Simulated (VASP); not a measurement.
# Hf7ScO16 (a cell with a defect) in VASP: a series of runs, part 2 of 2

VASP 6.6.1. The steps go on from the part before.

### Step 3. Single point, PBE, collinear spin

INCAR

```
SYSTEM = Hf7ScO16
PREC = Accurate
ENCUT = 520
EDIFF = 1E-6
ISMEAR = -1
SIGMA = 0.01
LREAL = .FALSE.
LASPH = .TRUE.
NELM = 200
ALGO = Normal
ISIF = 2
LWAVE = .FALSE.
LCHARG = .TRUE.
ISPIN = 2
MAGMOM = 0 -0.01 -0.01 -0.01 -0.01 -0.01 -0.01 -0.01 0.18 0.26 0.3 0.17 0.04 0.04 0.04 0.05 0.04 0.05 0.06 0.05 0.16 0.32 0.2 0.22
LORBIT = 11
NUPDOWN = 2.0
LMAXMIX = 4
GGA = PE
LELF = .TRUE.
LVHAR = .TRUE.
NELECT = 176.0
NBANDS = 110
GGA_COMPAT = .FALSE.
```

KPOINTS

```
regular mesh
0
G
  1 1 1
  0 0 0
```

POSCAR

```
Hf7ScO16
1.0
    0.0000000000      5.0697034780      5.1017273329
    5.2943205230      0.0000000000      5.1017273329
    5.2943205230      5.0697034780      0.0000000000
Hf Sc O
7 1 16
Direct
    0.2437338148      0.0007923633      0.0286348314
    0.2766773802      0.4670815810      1.0013375720
    0.7774024140      0.9684203464      0.4984099491
    0.2211145326      0.0236352414      0.5091690664
    0.7224187198      0.5239324215      0.0062493586
    0.2479116867      0.4933578393      0.4754297974
    0.7543362345      0.9943391359      0.9735626051
    0.7444228180      0.4977005545      0.5330570560
    0.0363007768      0.3336664475      0.0418489111
    0.5410878948      0.8394468853      0.5266560377
    0.4020688333      0.4684896087      0.6648872475
    0.9095530389      0.9712949746      0.1601661056
    0.1170022976      0.3773674362      0.3501979838
    0.6055475169      0.8826156798      0.8499993743
    0.3436355800      0.6483553811      0.1191743746
    0.8444400584      0.1432360392      0.6206685462
    0.1338074987      0.8579473441      0.4074260786
    0.6306160610      0.3563795937      0.9139664023
    0.4032056049      0.0854100912      0.1405504339
    0.9008085303      0.5886146399      0.6487173125
    0.2187204455      0.1576617235      0.7123823625
    0.7281190147      0.6595250192      0.2057722973
    0.0931488325      0.7834998020      0.8400757225
    0.5852849286      0.2861037925      0.3454631254
```

Potentials or basis: VASP PAW PBE potentials, release 64 (Hf_pv, Sc_sv, O).

On the command line:

```bash
> cat potpaw_PBE.64/Hf_pv/POTCAR potpaw_PBE.64/Sc_sv/POTCAR potpaw_PBE.64/O/POTCAR > POTCAR
> mpirun -np 1 vasp_gam > vasp.out
```

OUTCAR:

```text
SYSTEM = Hf7ScO16
   PREC = Accurate
   ENCUT = 520
   EDIFF = 1E-6
   ISMEAR = -1
   LREAL = .FALSE.
   LASPH = .TRUE.
   NELM = 200
   ISIF = 2
   ISPIN = 2
   LORBIT = 11
   NUPDOWN = 2.0
   GGA = PE
   NELECT = 176.0

 ion  position               nearest neighbor table
   1  0.244  0.001  0.029-  21 2.04  15 2.12  19 2.13   9 2.18  12 2.19  14 2.21  17 2.25   3 3.44
                             2 3.45   6 3.45   7 3.47   5 3.51   4 3.53   7 3.76   6 3.78   4 3.80
   2  0.277  0.467  0.001-  23 2.05  13 2.10  18 2.11  11 2.17   9 2.21  15 2.23  19 2.27   8 3.44
                             4 3.44   1 3.45   5 3.45   6 3.48   7 3.50   5 3.78   4 3.79   7 3.84
   3  0.777  0.968  0.498-  24 2.06  17 2.13  14 2.13  12 2.17  10 2.21  16 2.22  20 2.26   1 3.44
                             5 3.45   4 3.45   8 3.45   6 3.48   7 3.51   4 3.78   5 3.79   7 3.83
   4  0.221  0.024  0.509-  10 2.05  13 2.11  17 2.14  21 2.16  23 2.19  16 2.24  19 2.25   7 3.42
                             6 3.43   2 3.44   3 3.45   8 3.50   1 3.53   3 3.78   2 3.79   1 3.80
   5  0.722  0.524  0.006-   9 2.05  18 2.12  14 2.14  22 2.18  20 2.18  24 2.24  15 2.25   3 3.45
                             2 3.45   7 3.46   6 3.47   8 3.50   1 3.51   2 3.78   3 3.79   1 3.82
   6  0.248  0.493  0.475-  11 2.06  20 2.11  15 2.13  24 2.18  21 2.20  13 2.21  17 2.23   8 3.42
                             4 3.43   1 3.45   5 3.47   3 3.48   2 3.48   1 3.78   2 3.86   3 3.86
   7  0.754  0.994  0.974-  12 2.05  16 2.10  19 2.12  22 2.19  23 2.20  18 2.21  14 2.29   8 3.42
[... 475 lines left out ...]
     5.294320523  5.069703478  0.000000000     0.094440825  0.098625098 -0.098006022

 POSITION                                       TOTAL-FORCE (eV/Angst)
 -----------------------------------------------------------------------------------
      0.15580      1.38083      1.24751         0.112294      0.186160      0.408477
      2.47996      1.40945      3.79446         0.004178      0.074159      0.242346
      7.76587      6.46799      8.90671        -0.006511      0.160675      0.252441
      2.82084      3.70232      1.24865        -0.219042     -0.265260      0.333622
      2.80695      3.69413      6.35854        -0.033240     -0.171398      0.297092
      5.12907      3.66713      3.78176         0.031857     -0.103253      0.333938
[... 16 lines left out ...]
      8.59573      4.73117      4.47242         0.052802      0.108296      0.032369
      3.34372      4.71862      4.44559        -0.002438      0.108627     -0.036310
 -----------------------------------------------------------------------------------
    total drift:                                0.000306     -0.000006     -0.000066

  FREE ENERGIE OF THE ION-ELECTRON SYSTEM (eV)
  ---------------------------------------------------
  free  energy   TOTEN  =      -239.3304061312 eV

  energy  without entropy=     -239.3304039761  energy(sigma->0) =     -239.33040505

 total charge

# of ion       s       p       d       tot
------------------------------------------
    1        0.306   6.596   1.395   8.297
    2        0.304   6.589   1.396   8.289
    3        0.302   6.586   1.373   8.260
    4        0.304   6.592   1.384   8.279
    5        0.302   6.583   1.379   8.264
    6        0.305   6.600   1.393   8.298
[... 16 lines left out ...]
   23        1.564   3.473   0.000   5.037
   24        1.564   3.466   0.000   5.030
--------------------------------------------------
tot         29.290 108.330  10.637 148.258

 magnetization (x)

# of ion       s       p       d       tot
------------------------------------------
    1       -0.001   0.000  -0.013  -0.014
    2       -0.002   0.000  -0.017  -0.018
    3       -0.002  -0.001  -0.014  -0.017
    4       -0.002  -0.001  -0.014  -0.017
    5       -0.002   0.000  -0.017  -0.019
    6       -0.002  -0.001  -0.016  -0.019
[... 16 lines left out ...]
   23        0.003   0.167   0.000   0.170
   24        0.003   0.180   0.000   0.183
--------------------------------------------------
tot          0.014   1.793  -0.126   1.681
```

OSZICAR:

```text
N       E                     dE             d eps       ncg     rms          rms(c)
DAV:   1     0.227655600174E+04    0.22766E+04   -0.10591E+05   440   0.174E+03
DAV:   2    -0.241918988164E+02   -0.23007E+04   -0.22049E+04   526   0.528E+02
[... 11 lines left out ...]
DAV:  14    -0.239330366737E+03   -0.13241E-04   -0.10751E-03   624   0.124E-01    0.120E-01
DAV:  15    -0.239330392060E+03   -0.25323E-04   -0.21519E-04   584   0.566E-02    0.630E-02
DAV:  16    -0.239330399007E+03   -0.69472E-05   -0.90238E-05   600   0.362E-02    0.337E-02
DAV:  17    -0.239330404718E+03   -0.57102E-05   -0.34902E-05   504   0.217E-02    0.182E-02
DAV:  18    -0.239330405885E+03   -0.11678E-05   -0.76186E-06   504   0.130E-02    0.933E-03
DAV:  19    -0.239330406131E+03   -0.24598E-06   -0.24417E-06   312   0.656E-03
   1 F= -.23933041E+03 E0= -.23933041E+03  d E =-.215511E-05  mag=     2.0000
```

stdout:

```text
POSCAR found type information on POSCAR HfScO
 POSCAR found :  3 types and      24 ions
 scaLAPACK will be used
 -----------------------------------------------------------------------------
|                                                                             |
|                                                                             |
|     You have a (more or less) 'large supercell' and for larger cells it     |
|     might be more efficient to use real-space projection operators.         |
|     Therefore, try LREAL= Auto in the INCAR file.                           |
|     Mind: For very accurate calculation, you might also keep the            |
|     reciprocal projection scheme (i.e. LREAL=.FALSE.).                      |
|                                                                             |
 -----------------------------------------------------------------------------

 LDA part: xc-table for (Slater+PW92), standard interpolation
 POSCAR, INCAR and KPOINTS ok, starting setup
 FFT: planning ... GRIDC
 FFT: planning ... GRID_SOFT
 FFT: planning ... GRID
 WAVECAR not read
 entering main loop
 the old and the new charge density differ
 old charge density:   177.00000 new  176.00000
    0.137E+02
```

Wall time 2.3 min (1 thread of Intel Xeon 8481C, shared host); peak memory 0.53 GiB.

What came out:

```
Free energy                                           : -239.3304 eV
Largest force                                         : 0.479 eV/Å
Net moment                                            : 2.00 μB per cell
Site moments                                          : Hf -0.01, -0.02 (each value once); Sc -0.02; O +0.15, +0.22, +0.25, +0.14, +0.03, +0.04, +0.05, +0.27, +0.17, +0.18 (each value once) μB
Valence electrons inside the program's atomic spheres : Hf 8.30, 8.29, 8.26, 8.28 (each value once); Sc 9.33; O 5.04, 5.01, 5.00, 5.05, 5.10, 5.08, 5.09, 4.99, 5.03 (each value once)
```

Forces in eV/Å, atoms in the order of the input:
```
Hf   0.112  0.186  0.408
Hf   0.004  0.074  0.242
Hf  -0.007  0.161  0.252
Hf  -0.219 -0.265  0.334
Hf  -0.033 -0.171  0.297
Hf   0.032 -0.103  0.334
Hf   0.002 -0.086  0.184
Sc  -0.043 -0.020  0.250
O    0.027 -0.039 -0.023
O    0.280 -0.140  0.025
O   -0.116 -0.086 -0.345
O   -0.156 -0.020 -0.171
O   -0.235  0.287 -0.119
O   -0.107  0.088 -0.172
O    0.080 -0.076 -0.133
O   -0.047  0.094 -0.272
O    0.035 -0.062 -0.238
O    0.138  0.101 -0.301
O   -0.006 -0.149 -0.112
O    0.123  0.050  0.032
O    0.085  0.093 -0.303
O    0.000 -0.133 -0.167
O    0.053  0.108  0.032
O   -0.002  0.109 -0.036
```

Caveat: the k points lie up to 1.06 Å⁻¹ apart, too coarse for converged energies, forces and pressures; the cell carries a net charge on a neutralising background, which shifts energy and pressure; the cell is charged against a uniform background, so pressure and absolute levels hang on convention; spin-orbit coupling is left out, which moves the levels of the heavy elements; the total moment is fixed, so each spin has its own Fermi level and the state may be an excited one.

### Step 4. Single point, PBE

INCAR

```
ALGO = Normal ; EDIFF = 1E-6
ENCUT = 520 ; GGA = PE
GGA_COMPAT = False ; ISIF = 2
ISMEAR = -1 ; LASPH = True
LCHARG = False ; LREAL = False
LWAVE = False ; NBANDS = 106
NELECT = 176.0 ; NELM = 120
PREC = Accurate ; SIGMA = 0.01
```

KPOINTS

```
k-points
0
Gamma
  1 1 1
```

POSCAR

```
Hf7ScO16
1.0
    0.0000000000      5.0697034780      5.1017273329
    5.2943205230      0.0000000000      5.1017273329
    5.2943205230      5.0697034780      0.0000000000
Hf Sc O
7 1 16
Direct
    0.2419533802      0.0028749984      0.0294486962
    0.2739785039      0.4714176700      0.9981960089
    0.7729046781      0.9719780828      0.4984055750
    0.2184087653      0.0258443545      0.5082945764
    0.7195487389      0.5266082425      0.0069649737
    0.2476532458      0.4955192476      0.4766947137
    0.7533956875      0.9963686410      0.9742330855
    0.7395149392      0.5009122216      0.5307214007
    0.0334503421      0.3347794657      0.0431384710
    0.5352860494      0.8438283911      0.5329824425
    0.4028477593      0.4663391047      0.6650912603
    0.9103337805      0.9704035709      0.1601935462
    0.1160573559      0.3801814401      0.3478242198
    0.6033038655      0.8874387152      0.8482191209
    0.3414588149      0.6519665472      0.1181275728
    0.8420271828      0.1473774980      0.6195056513
    0.1312800716      0.8610283570      0.4075355226
    0.6289820303      0.3591756926      0.9135395813
    0.4018277554      0.0868350744      0.1415413470
    0.8993853636      0.5908648878      0.6480798095
    0.2134309992      0.1643398922      0.7131814187
    0.7207319985      0.6649972000      0.2061532238
    0.0881615122      0.7884368077      0.8395559159
    0.5833436588      0.2889964673      0.3404692152
```

On the command line:

```bash
> cat potpaw_PBE.64/Hf_pv/POTCAR potpaw_PBE.64/Sc_sv/POTCAR potpaw_PBE.64/O/POTCAR > POTCAR
> mpirun -np 1 vasp_gam > vasp.out
```

Wall time 2.4 min (1 thread of Intel Xeon 8481C, shared host); peak memory 0.41 GiB.

Results (log left out):

| Quantity | Value |
| --- | --- |
| Free energy | -239.0992 eV |
| Largest force | 0.499 eV/Å |

Forces on the atoms (eV/Å):
```
Hf   0.070  0.131  0.406
Hf   0.038  0.080  0.323
Hf  -0.014  0.105  0.339
Hf  -0.079 -0.281  0.404
Hf   0.002 -0.219  0.358
Hf  -0.018 -0.193  0.291
Hf  -0.006 -0.149  0.220
Sc   0.022  0.056  0.309
O   -0.018 -0.036  0.035
O    0.160 -0.141  0.049
O    0.067 -0.102 -0.386
O   -0.036 -0.057 -0.216
O   -0.188  0.280 -0.158
O   -0.079  0.147 -0.271
O    0.013 -0.055 -0.152
O   -0.155  0.124 -0.284
O   -0.019 -0.052 -0.235
O    0.088  0.046 -0.363
O    0.075 -0.194 -0.118
O    0.175  0.019  0.028
O   -0.049  0.125 -0.335
O   -0.122 -0.116 -0.172
O    0.036  0.229 -0.024
O    0.035  0.254 -0.049
```

Levels at points of the mesh, in eV from the Fermi level:
| k point | band 84 | band 85 | band 86 | band 87 | band 88 | band 89 | band 90 | band 91 | band 92 | band 93 |
| --- | --- | --- | --- | --- | --- | --- | --- | --- | --- | --- |
| (0.00, 0.00, 0.00) | -0.69 | -0.64 | -0.53 | -0.09 | 0.00 | 0.00 | 4.77 | 4.79 | 4.85 | 4.87 |

Caveat: the k points lie up to 1.06 Å⁻¹ apart, too coarse for converged energies, forces and pressures; the cell carries a net charge on a neutralising background, which shifts energy and pressure; the cell is charged against a uniform background, so pressure and absolute levels hang on convention; spin-orbit coupling is left out, which moves the levels of the heavy elements.
